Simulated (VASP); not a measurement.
# LaPt3 (Pm-3m) in VASP: single point with PBEsol

Aim: the single point of LaPt3 with PBEsol.

All numbers are computed with VASP 6.6.1; they aren't measurements. Logs are shortened: lines on timing, memory, paths and dates and some standing lists are left out, and cuts for length are marked.

## Step 1: The cell of the first run

It takes space group Pm-3m (No. 221, cubic). The conventional cell has a = 4.074 Å, b = 4.074 Å, c = 4.074 Å, α = 90.00°, β = 90.00°, γ = 90.00°. La (site symmetry m-3m) has 12 Pt at 2.88 Å within 3.8 Å. Pt (site symmetry 4/mmm) has 4 La at 2.88 Å and 8 Pt at 2.88 Å within 3.8 Å.

## Step 2: Single point, PBEsol

Input file INCAR:

```
ALGO = Normal
EDIFF = 1E-6
ENCUT = 500
GGA = PS
GGA_COMPAT = False
ISIF = 2
ISMEAR = -1
LASPH = True
LCHARG = False
LMAXMIX = 6
LREAL = False
LWAVE = False
NBANDS = 28
NELM = 200
PREC = Accurate
SIGMA = 0.1
```

Input file KPOINTS:

```
k-points
0
Gamma
  6 6 6
```

Input file POSCAR:

```
LaPt3
1.0
    4.0745000000      0.0000000000      0.0000000000
    0.0000000000      4.0745000000      0.0000000000
    0.0000000000      0.0000000000      4.0745000000
La Pt
1 3
Direct
    0.0000000000      0.0000000000      0.0000000000
    0.0000000000      0.5000000000      0.5000000000
    0.5000000000      0.0000000000      0.5000000000
    0.5000000000      0.5000000000      0.0000000000
```

Potentials or basis: VASP PAW PBE potentials, release 64 (La, Pt).

Launch:

```sh
$ cat potpaw_PBE.64/La/POTCAR potpaw_PBE.64/Pt/POTCAR > POTCAR
$ mpirun -np 1 vasp_std > vasp.out
```

OUTCAR:

```text
EDIFF = 1E-6
   ENCUT = 500
   GGA = PS
   ISIF = 2
   ISMEAR = -1
   LASPH = True
   LREAL = False
   NELM = 200
   PREC = Accurate

 ion  position               nearest neighbor table
   1  0.000  0.000  0.000-   2 2.88   3 2.88   4 2.88   2 2.88   3 2.88   2 2.88   4 2.88   2 2.88
                             3 2.88   4 2.88   3 2.88   4 2.88
   2  0.000  0.500  0.500-   1 2.88   3 2.88   4 2.88   1 2.88   4 2.88   1 2.88   3 2.88   1 2.88
                             3 2.88   4 2.88   4 2.88   3 2.88
   3  0.500  0.000  0.500-   1 2.88   2 2.88   4 2.88   1 2.88   4 2.88   2 2.88   4 2.88   4 2.88
                             1 2.88   2 2.88   1 2.88   2 2.88
   4  0.500  0.500  0.000-   1 2.88   2 2.88   3 2.88   2 2.88   3 2.88   1 2.88   3 2.88   3 2.88
                             1 2.88   2 2.88   2 2.88   1 2.88

  LATTYP: Found a simple cubic cell.
 ALAT       =     4.0745000000

  Lattice vectors:

 A1 = (   4.0745000000,   0.0000000000,   0.0000000000)
 A2 = (   0.0000000000,   4.0745000000,   0.0000000000)
 A3 = (   0.0000000000,   0.0000000000,   4.0745000000)

Analysis of symmetry for initial positions (statically):
=====================================================================
 Subroutine PRICEL returns:
 Original cell was already a primitive cell.

 Routine SETGRP: Setting up the symmetry group for a
 simple cubic supercell.

 Subroutine GETGRP returns: Found 48 space group operations
 (whereof 48 operations were pure point group operations)
 out of a pool of 48 trial point group operations.

The static configuration has the point symmetry O_h .

Analysis of symmetry for dynamics (positions and initial velocities):
=====================================================================
 Subroutine PRICEL returns:
 Original cell was already a primitive cell.

 Routine SETGRP: Setting up the symmetry group for a
 simple cubic supercell.

 Subroutine GETGRP returns: Found 48 space group operations
 (whereof 48 operations were pure point group operations)
 out of a pool of 48 trial point group operations.

The dynamic configuration has the point symmetry O_h .

 Subroutine INISYM returns: Found 48 space group operations
 (whereof 48 operations are pure point group operations),
 and found     1 'primitive' translations

----------------------------------------------------------------------------------------

                                     Primitive cell

  volume of cell :      67.6430

  direct lattice vectors                    reciprocal lattice vectors
     4.074500000  0.000000000  0.000000000     0.245428887  0.000000000  0.000000000
     0.000000000  4.074500000  0.000000000     0.000000000  0.245428887  0.000000000
     0.000000000  0.000000000  4.074500000     0.000000000  0.000000000  0.245428887

  length of vectors
     4.074500000  4.074500000  4.074500000     0.245428887  0.245428887  0.245428887

  position of ions in fractional coordinates (direct lattice)
     0.000000000  0.000000000  0.000000000
     0.000000000  0.500000000  0.500000000
     0.500000000  0.000000000  0.500000000
     0.500000000  0.500000000  0.000000000

  ion indices of the primitive-cell ions
   primitive index   ion index
                 1           1
                 2           2
                 3           3
                 4           4

----------------------------------------------------------------------------------------

 KPOINTS: k-points

Automatic generation of k-mesh.
 Grid dimensions read from file:
 generate k-points for:    6    6    6

 Generating k-lattice:

  Cartesian coordinates                     Fractional coordinates (reciprocal lattice)
     0.040904814  0.000000000  0.000000000     0.166666667  0.000000000  0.000000000
     0.000000000  0.040904814  0.000000000     0.000000000  0.166666667  0.000000000
     0.000000000  0.000000000  0.040904814     0.000000000  0.000000000  0.166666667

  Length of vectors
     0.040904814  0.040904814  0.040904814

  Shift w.r.t. Gamma in fractional coordinates (k-lattice)
     0.000000000  0.000000000  0.000000000

 Subroutine IBZKPT returns following result:
 ===========================================

 Found     20 irreducible k-points:

 Following reciprocal coordinates:
            Coordinates               Weight
  0.000000  0.000000  0.000000      1.000000
  0.166667  0.000000  0.000000      6.000000
  0.333333  0.000000  0.000000      6.000000
  0.500000  0.000000  0.000000      3.000000
  0.166667  0.166667  0.000000     12.000000
  0.333333  0.166667  0.000000     24.000000
[... 12 lines left out ...]
  0.500000  0.500000  0.333333      6.000000
  0.500000  0.500000  0.500000      1.000000
   k-points           NKPTS =     20   k-points in BZ     NKDIM =     20   number of bands    NBANDS=     28
   number of dos      NEDOS =    301   number of ions     NIONS =      4
   total plane-waves  NPLWV =  27000
   dimension x,y,z NGX =    30 NGY =   30 NGZ =   30
   dimension x,y,z NGXF=    60 NGYF=   60 NGZF=   60
   ions per type =               1   3
   NGX,Y,Z   is equivalent  to a cutoff of  12.24, 12.24, 12.24 a.u.
   NGXF,Y,Z  is equivalent  to a cutoff of  24.48, 24.48, 24.48 a.u.
 SYSTEM =  unknown system
   PREC   = accura    normal or accurate (medium, high low for compatibility)
   ISTART =      0    job   : 0-new  1-cont  2-samecut
   ICHARG =      2    charge: 1-file 2-atom 10-const
   ISPIN  =      1    spin polarized calculation?
   LNONCOLLINEAR =      F non collinear calculations
   LSORBIT =      F    spin-orbit coupling
   LASPH  =      T    aspherical Exc in radial PAW
   ENCUT  =  500.0 eV  36.75 Ry    6.06 a.u.   7.43  7.43  7.43*2*pi/ulx,y,z
   NELM   =    200;   NELMIN=  2; NELMDL= -5     # of ELM steps
   EDIFF  = 0.1E-05   stopping-criterion for ELM
   LREAL  =      F    real-space projection
   EDIFFG = 0.1E-04   stopping-criterion for IOM
   NSW    =      0    number of steps for IOM
   IBRION =     -1    ionic relax: 0-MD 1-quasi-New 2-CG
   NFREE  =      0    steps in history (QN), initial steepest desc. (CG)
   ISIF   =      2    stress and relaxation
   ISYM   =      2    0-nonsym 1-usesym 2-fastsym
   POTIM  = 0.5000    time-step for ionic-motion
   TEBEG  =    0.0;   TEEND  =   0.0 temperature during run
   PSTRESS=    0.0 pullay stress
   NELECT =      41.0000    total number of electrons
   NUPDOWN=      -1.0000    fix difference up-down
   EMIN   =  10.00;   EMAX   =-10.00  energy-range for DOS
   EFERMI =   0.00;   METHOD = LEGACY
   ISMEAR =    -1;   SIGMA  =   0.10  broadening in eV -4-tet -1-fermi 0-gaus
   EFERMI_NEDOS =   21; number of points for ismear=-14 and -15
   IALGO  =     38    algorithm
   IMIX   =      4    mixing-type and parameters
     AMIX     =   0.40;   BMIX     =  1.00
     AMIX_MAG =   1.60;   BMIX_MAG =  1.00
  volume/ion in A,a.u.               =      16.91       114.12
  Fermi-wavevector in a.u.,A,eV,Ry     =   1.385464  2.618147 26.116512  1.919509
  Thomas-Fermi vector in A             =   2.509871
   LORBIT       =      0    0 simple, 1 ext, 2 COOP (PROOUT), +10 PAW based schemes
   GGA     = PS    functional components
   LHFCALC =     F    Hartree Fock is set to
   AEXX    =    0.0000 exact exchange contribution
   IVDW    =     0    specifies the selected vdW correction
   LEPSILON=     F    determine dielectric tensor
   LRPA    =     F    only Hartree local field effects (RPA)
 non-spin polarized calculation
  energy-cutoff  :      500.00
  volume of cell :       67.64
 maximum number of plane-waves:      1743
 NGX is ok and might be reduce to    30
   NGX = 15   NGY = 15   NGZ = 15

 number of electron      40.9999991 magnetization

 Free energy of the ion-electron system (eV)
  ---------------------------------------------------
  ext. energy  EPLUGINS =         0.00000000
  ---------------------------------------------------
  free energy    TOTEN  =       -29.36616603 eV

  energy without entropy =      -29.29756254  energy(sigma->0) =      -29.33186429

 E-fermi :  11.3716     XC(G=0): -13.0523

 val. band max:       11.3625751398   @ k =   0.1667   0.1667   0.0000
 cond. band min:      11.4775925498   @ k =   0.1667   0.1667   0.1667
 fundamental gap:      0.1150174099
 Fermi energy:        11.3716045863

 k-point     1 :       0.0000    0.0000    0.0000
  band No.  band energies     occupation
      1     -19.4464      2.00000
      2      -3.3729      2.00000
      3      -3.3729      2.00000
      4      -3.3729      2.00000
      5       3.4655      2.00000
      6       5.2159      2.00000
[... 20 lines left out ...]
     27      15.5966      0.00000
     28      15.6002      0.00000

 k-point     2 :       0.1667    0.0000    0.0000
  band No.  band energies     occupation
      1     -19.4302      2.00000
      2      -3.6410      2.00000
      3      -3.4114      2.00000
      4      -3.4114      2.00000
      5       3.8932      2.00000
      6       5.4963      2.00000
[... 20 lines left out ...]
     27      15.5612      0.00000
     28      15.6839      0.00000

 k-point     3 :       0.3333    0.0000    0.0000
  band No.  band energies     occupation
      1     -19.3975      2.00000
      2      -4.1105      2.00000
      3      -3.4863      2.00000
      4      -3.4863      2.00000
      5       4.8984      2.00000
      6       6.2377      2.00000
[... 20 lines left out ...]
     27      15.6135      0.00000
     28      15.9082      0.00000

 k-point     4 :       0.5000    0.0000    0.0000
  band No.  band energies     occupation
      1     -19.3810      2.00000
      2      -4.3204      2.00000
      3      -3.5227      2.00000
      4      -3.5227      2.00000
      5       5.6783      2.00000
      6       6.5818      2.00000
[... 454 lines left out ...]
     27      15.7368      0.00000
     28      15.7675      0.00000

 k-point    19 :       0.5000    0.5000    0.3333
  band No.  band energies     occupation
      1     -19.3475      2.00000
      2      -3.8259      2.00000
      3      -3.8259      2.00000
      4      -3.7192      2.00000
      5       5.1989      2.00000
      6       5.3380      2.00000
[... 20 lines left out ...]
     27      15.6947      0.00000
     28      15.8274      0.00000

 k-point    20 :       0.5000    0.5000    0.5000
  band No.  band energies     occupation
      1     -19.3472      2.00000
      2      -3.7470      2.00000
      3      -3.7470      2.00000
      4      -3.7470      2.00000
      5       4.9827      2.00000
      6       4.9827      2.00000
[... 20 lines left out ...]
     27      15.6898      0.00000
     28      15.6899      0.00000

------------------------ aborting loop because EDIFF is reached ----------------------------------------

  FORCE on cell =-STRESS in cart. coord.  units (eV):
  Direction    XX          YY          ZZ          XY          YZ          ZX
  --------------------------------------------------------------------------------------
  -------------------------------------------------------------------------------------
  Total        5.6760059      5.6760059      5.6760059     -0.0000000      0.0000000     -0.0000000
  in kB      134.4406035    134.4406035    134.4406035     -0.0000000      0.0000000     -0.0000000
  external PRESSURE =     134.4406035 kB  Pullay stress =       0.0000000 kB

 VOLUME and BASIS-vectors are now :
 -----------------------------------------------------------------------------
  energy-cutoff  :      500.00
  volume of cell :       67.64
      direct lattice vectors                 reciprocal lattice vectors
     4.074500000  0.000000000  0.000000000     0.245428887  0.000000000  0.000000000
     0.000000000  4.074500000  0.000000000     0.000000000  0.245428887  0.000000000
     0.000000000  0.000000000  4.074500000     0.000000000  0.000000000  0.245428887

 POSITION                                       TOTAL-FORCE (eV/Angst)
 -----------------------------------------------------------------------------------
      0.00000      0.00000      0.00000         0.000000      0.000000      0.000000
      0.00000      2.03725      2.03725         0.000000      0.000000      0.000000
      2.03725      0.00000      2.03725         0.000000      0.000000      0.000000
      2.03725      2.03725      0.00000         0.000000      0.000000      0.000000
 -----------------------------------------------------------------------------------
    total drift:                                0.000000      0.000000     -0.000000

  FREE ENERGIE OF THE ION-ELECTRON SYSTEM (eV)
  ---------------------------------------------------
  free  energy   TOTEN  =       -29.3661660333 eV

  energy  without entropy=      -29.2975625402  energy(sigma->0) =      -29.33186429
```

Run time: 51 s. Hardware: 1 thread of Intel Xeon 8259CL, shared host; peak memory 0.2 GiB.

What came out:

```yaml
Free_energy: -29.3662 eV
Pressure: 13.4 GPa
Band_gap_on_the_k_mesh: zero (an odd number of electrons rules out a gap without spin polarisation)
```

Levels at points of the mesh, in eV from the Fermi level:
| k point | band 18 | band 19 | band 20 | band 21 | band 22 | band 23 |
| --- | --- | --- | --- | --- | --- | --- |
| (0.00, 0.00, 0.00) | 0.34 | 0.34 | 0.34 | 2.91 | 2.91 | 2.91 |
| (0.50, 0.00, 0.00) | -1.85 | -1.69 | -0.89 | 0.34 | 2.29 | 2.29 |
| (0.50, 0.50, 0.00) | -1.96 | -1.96 | -1.55 | -0.91 | 2.06 | 2.06 |
| (0.50, 0.50, 0.50) | -0.09 | -0.09 | -0.09 | 2.69 | 2.69 | 2.69 |

Caveat: the cell stands under pressure; the PAW data sets were made with another functional, which shifts forces and pressure a little; spin-orbit coupling is left out, which moves the levels of the heavy elements.

The gap in the log of VASP goes by the Fermi energy; the results here count the filled bands.